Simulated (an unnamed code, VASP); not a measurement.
# ZrSiS in two plane-wave programs, part 2 of 2

One calculation is typed for both programs; each brings its own data sets and cutoff. How far apart do they land?

VASP 6.6.1 and the unnamed code.

So far. Step 2 (VASP: single point, PBEsol): The run ends at a pressure of -2.36 GPa, with forces up to 0.23 eV/Å. Step 3 (unnamed code: single point, PBEsol): The run ends at a pressure of -2.43 GPa, with forces up to 0.23 eV/Å.

## (6) the unnamed code: zone-centre phonons, PBE

Level of this step: the unnamed code beside VASP: Kohn-Sham DFT, plane waves, PBE (unnamed code).

Second derivatives magnify differences that forces hide, and they need a tight electronic threshold. The cell compared in this pair holds 102.83 Å³, against 101.17 Å³ for the pair before.

The cell is taken from a series of VASP runs on this material, whose earlier steps may have relaxed, scaled or displaced it; both programs get it as it stands.

input.yaml reads:

```yaml
crystal:
  lattice:
    - [3.5492403308, 0.0, 0.0]
    - [0.0, 3.5492403308, 0.0]
    - [0.0, 0.0, 8.1629985795]
  atoms:
    - { symbol: Zr, position: [0.5, 0.0, 0.7316397968] }
    - { symbol: Zr, position: [0.0, 0.5, 0.2683602032] }
    - { symbol: S, position: [0.5, 0.0, 0.3778766408] }
    - { symbol: S, position: [0.0, 0.5, 0.6221233592] }
    - { symbol: Si, position: [0.5, 0.5, 0.0] }
    - { symbol: Si, position: [0.0, 0.0, 0.0] }
hamiltonian:
  xc: pbe
  pseudopotentials: { kind: paw }
kpoints:
  mp_grid: { grid: [8, 8, 4] }
scf:
  occupations: { method: gaussian, width: 0.05 }
phonons:
  method: dfpt
  qpoints: [[0, 0, 0]]
```

Run with:

```sh
$ dft run input.yaml --threads 4 --pin off --max-ram 9216MiB --backend cpu --events-out ev --progress --plain --runs-dir out
```

Numbers of over 12 decimals in the logs are rounded to 6 here.

Output:

```text
zone centre: on kpoints.mp_grid the ground state, and the responses unless they are solved on pairs of k-points, stand on 75 of the mesh's 256 k-points, reduced under 4 symmetry operations, with k and −k counted as one. Each operation leaves every solved displacement unchanged or reverses it
[...]
Crystal: 6 atoms, lattice volume = 102.830 Å³
[...]
non-analytic LO–TO correction: not included (Born effective charges unavailable; polar crystals: no LO–TO splitting at Γ)
--- Phonons (arbitrary-q DFPT): 1 explicit q-point ---
  q = [0, 0, 0] (of the zone-centre solve; hermiticity 5.81e-7, symmetrization 7.51e-15): -0.00 -0.00 0.00 129.04 129.04 189.92 189.92 190.86 258.03 272.35 272.35 288.09 303.82 305.26 305.26 333.24 339.03 339.03
  sum rule: each row above includes the acoustic sum rule's correction from the zone centre's row sums; it moved no ω² by more than (0.85 cm⁻¹)²
[key lines of the parts left out:]
SCF converged after 9 iterations
Free energy (F): -11450.804662 eV
Fermi energy:    12.651625 eV
```

Wall time 36 s (4 threads of Arm Neoverse V1, shared host); peak memory 1.1 GiB.

## (7) VASP: zone-centre phonons, PBE

The same cell, functional, mesh and smearing now go to VASP, with its own data sets and cutoff.

INCAR reads:

```
SYSTEM = ZrSiS
PREC = Accurate
ENCUT = 450
EDIFF = 1E-08
NELM = 100
ISMEAR = 0
SIGMA = 0.05
LREAL = .FALSE.
ALGO = Normal
GGA = PE
NBANDS = 28
LASPH = .TRUE.
LORBIT = 11
LWAVE = .FALSE.
LCHARG = .FALSE.
KPAR = 8
IBRION = 6
NFREE = 2
POTIM = 0.015
NSW = 1
ISIF = 2
```

POSCAR reads:

```
ZrSiS
1.0
    3.5492403308      0.0000000000      0.0000000000
    0.0000000000      3.5492403308      0.0000000000
    0.0000000000      0.0000000000      8.1629985795
Zr S Si
2 2 2
Direct
    0.5000000000      0.0000000000      0.7316397968
    0.0000000000      0.5000000000      0.2683602032
    0.5000000000      0.0000000000      0.3778766408
    0.0000000000      0.5000000000      0.6221233592
    0.5000000000      0.5000000000      0.0000000000
    0.0000000000      0.0000000000      0.0000000000
```

KPOINTS reads:

```
Automatic mesh
0
Gamma
8 8 4
0 0 0
```

PAW data sets: Zr_sv, S and Si (PBE family, release 64).

Run with:

```sh
$ mpirun -np 8 vasp_std
```

Output:

```text
[banner, memory and clock lines left out]
running    8 mpi-ranks, on    1 nodes
[...]
[... a notice as in an earlier step ...]

 LDA part: xc-table for (Slater+PW92), standard interpolation
 POSCAR, INCAR and KPOINTS ok, starting setup
[...]
entering main loop
       N       E                     dE             d eps       ncg     rms          rms(c)
DAV:   1     0.304853481225E+03    0.30485E+03   -0.20471E+04  2520   0.132E+03
DAV:   2    -0.203691969286E+02   -0.32522E+03   -0.31864E+03  3076   0.349E+02
DAV:   3    -0.450374072440E+02   -0.24668E+02   -0.24466E+02  4148   0.779E+01
DAV:   4    -0.464584781544E+02   -0.14211E+01   -0.14189E+01  3632   0.174E+01
[...]
DAV:  16    -0.434923623312E+02    0.53811E-07   -0.64520E-09  1864   0.474E-04    0.187E-04
DAV:  17    -0.434923623538E+02   -0.22556E-07   -0.10460E-09  1796   0.221E-04    0.749E-05
DAV:  18    -0.434923623543E+02   -0.54342E-09   -0.23085E-10  1736   0.934E-05
   1 F= -.43492362E+02 E0= -.43491798E+02  d E =-.112791E-02
[... from here on, the cycles between the ionic steps are left out ...]
   2 F= -.43491283E+02 E0= -.43490719E+02  d E =-.112663E-02
   5 F= -.43490831E+02 E0= -.43490221E+02  d E =-.121950E-02
   6 F= -.43491466E+02 E0= -.43490903E+02  d E =-.112650E-02
   7 F= -.43491466E+02 E0= -.43490903E+02  d E =-.112649E-02
   8 F= -.43491500E+02 E0= -.43490964E+02  d E =-.107198E-02
   9 F= -.43491557E+02 E0= -.43490963E+02  d E =-.118910E-02
  10 F= -.43491535E+02 E0= -.43490973E+02  d E =-.112477E-02
  11 F= -.43491535E+02 E0= -.43490973E+02  d E =-.112475E-02
  12 F= -.43491312E+02 E0= -.43490748E+02  d E =-.112870E-02
  13 F= -.43491312E+02 E0= -.43490748E+02  d E =-.112871E-02
 Finite differences progress:
  Degree of freedom:   6/  6
  Displacement:        2/  2
  Total:              12/ 12
```

Parts of OUTCAR (step 7):

```text
  FREE ENERGIE OF THE ION-ELECTRON SYSTEM (eV)
  ---------------------------------------------------
  free  energy   TOTEN  =       -43.4913119559 eV

  energy  without entropy=      -43.4901832437  energy(sigma->0) =      -43.49074760

[... 2 further parts left out ...]
[key lines of the parts left out:]
E-fermi :   9.7640
```

## (8) Side by side

What differs besides the data sets and the points named for the pairs above, as far as they apply: the cutoff is 420 eV in the unnamed code and 450 eV in VASP; VASP uses finite displacements, the unnamed code perturbation theory. Total energies have different zeros and are not compared.

The two programs side by side:

```csv
quantity,unnamed code,VASP,difference
optical mode 1 to 2 (cm⁻¹),129.0,129.0,+0.03 %
optical mode 3 to 4 (cm⁻¹),189.9,190.0,-0.06 %
optical mode 5 (cm⁻¹),190.9,191.0,-0.07 %
optical mode 6 (cm⁻¹),258.0,258.0,+0.02 %
optical mode 7 to 8 (cm⁻¹),272.4,272.7,-0.12 %
optical mode 9 (cm⁻¹),288.1,288.1,-0.01 %
optical mode 10 (cm⁻¹),303.8,304.1,-0.08 %
optical mode 11 to 12 (cm⁻¹),305.3,305.4,-0.03 %
optical mode 13 (cm⁻¹),333.2,333.5,-0.07 %
optical mode 14 to 15 (cm⁻¹),339.0,338.4,+0.19 %
```

Modes are paired by rising frequency and degeneracy, not by their patterns, so a pair may still set unlike modes beside each other.

## (9) Outcome

| Item | Value |
| --- | --- |
| r.m.s. force difference (single point, PBEsol) | 1.0 meV/Å |
| r.m.s. difference of the optical zone-centre modes, each program's sorted by frequency (zone-centre phonons, PBE) | 0.29 cm⁻¹ |

In words: The r.m.s. force difference is 1.0 meV/Å (single point, PBEsol), within the 12 meV/Å picked in this series as the mark of a large difference. Single point, PBEsol, the unnamed code's all-electron LAPW method: r.m.s. force difference goes from 1.0 to 0.64 meV/Å. 1 further run of this series is not shown here. How closely two codes agree says nothing of how well the functional describes the real material.

[Lines on the potential files, build, host, timing and source positions are cut from VASP's logs without a mark.]

[Logs are printed without paths, hosts, clocks, repeated set-up lines and the standing remarks that a program may print on its own settings, such as how far it seeks lower states.]

[Hosts, paths, dates, database ids (printed as entryN), source tags and the programs' standing remarks are cut or masked in the printed files.]
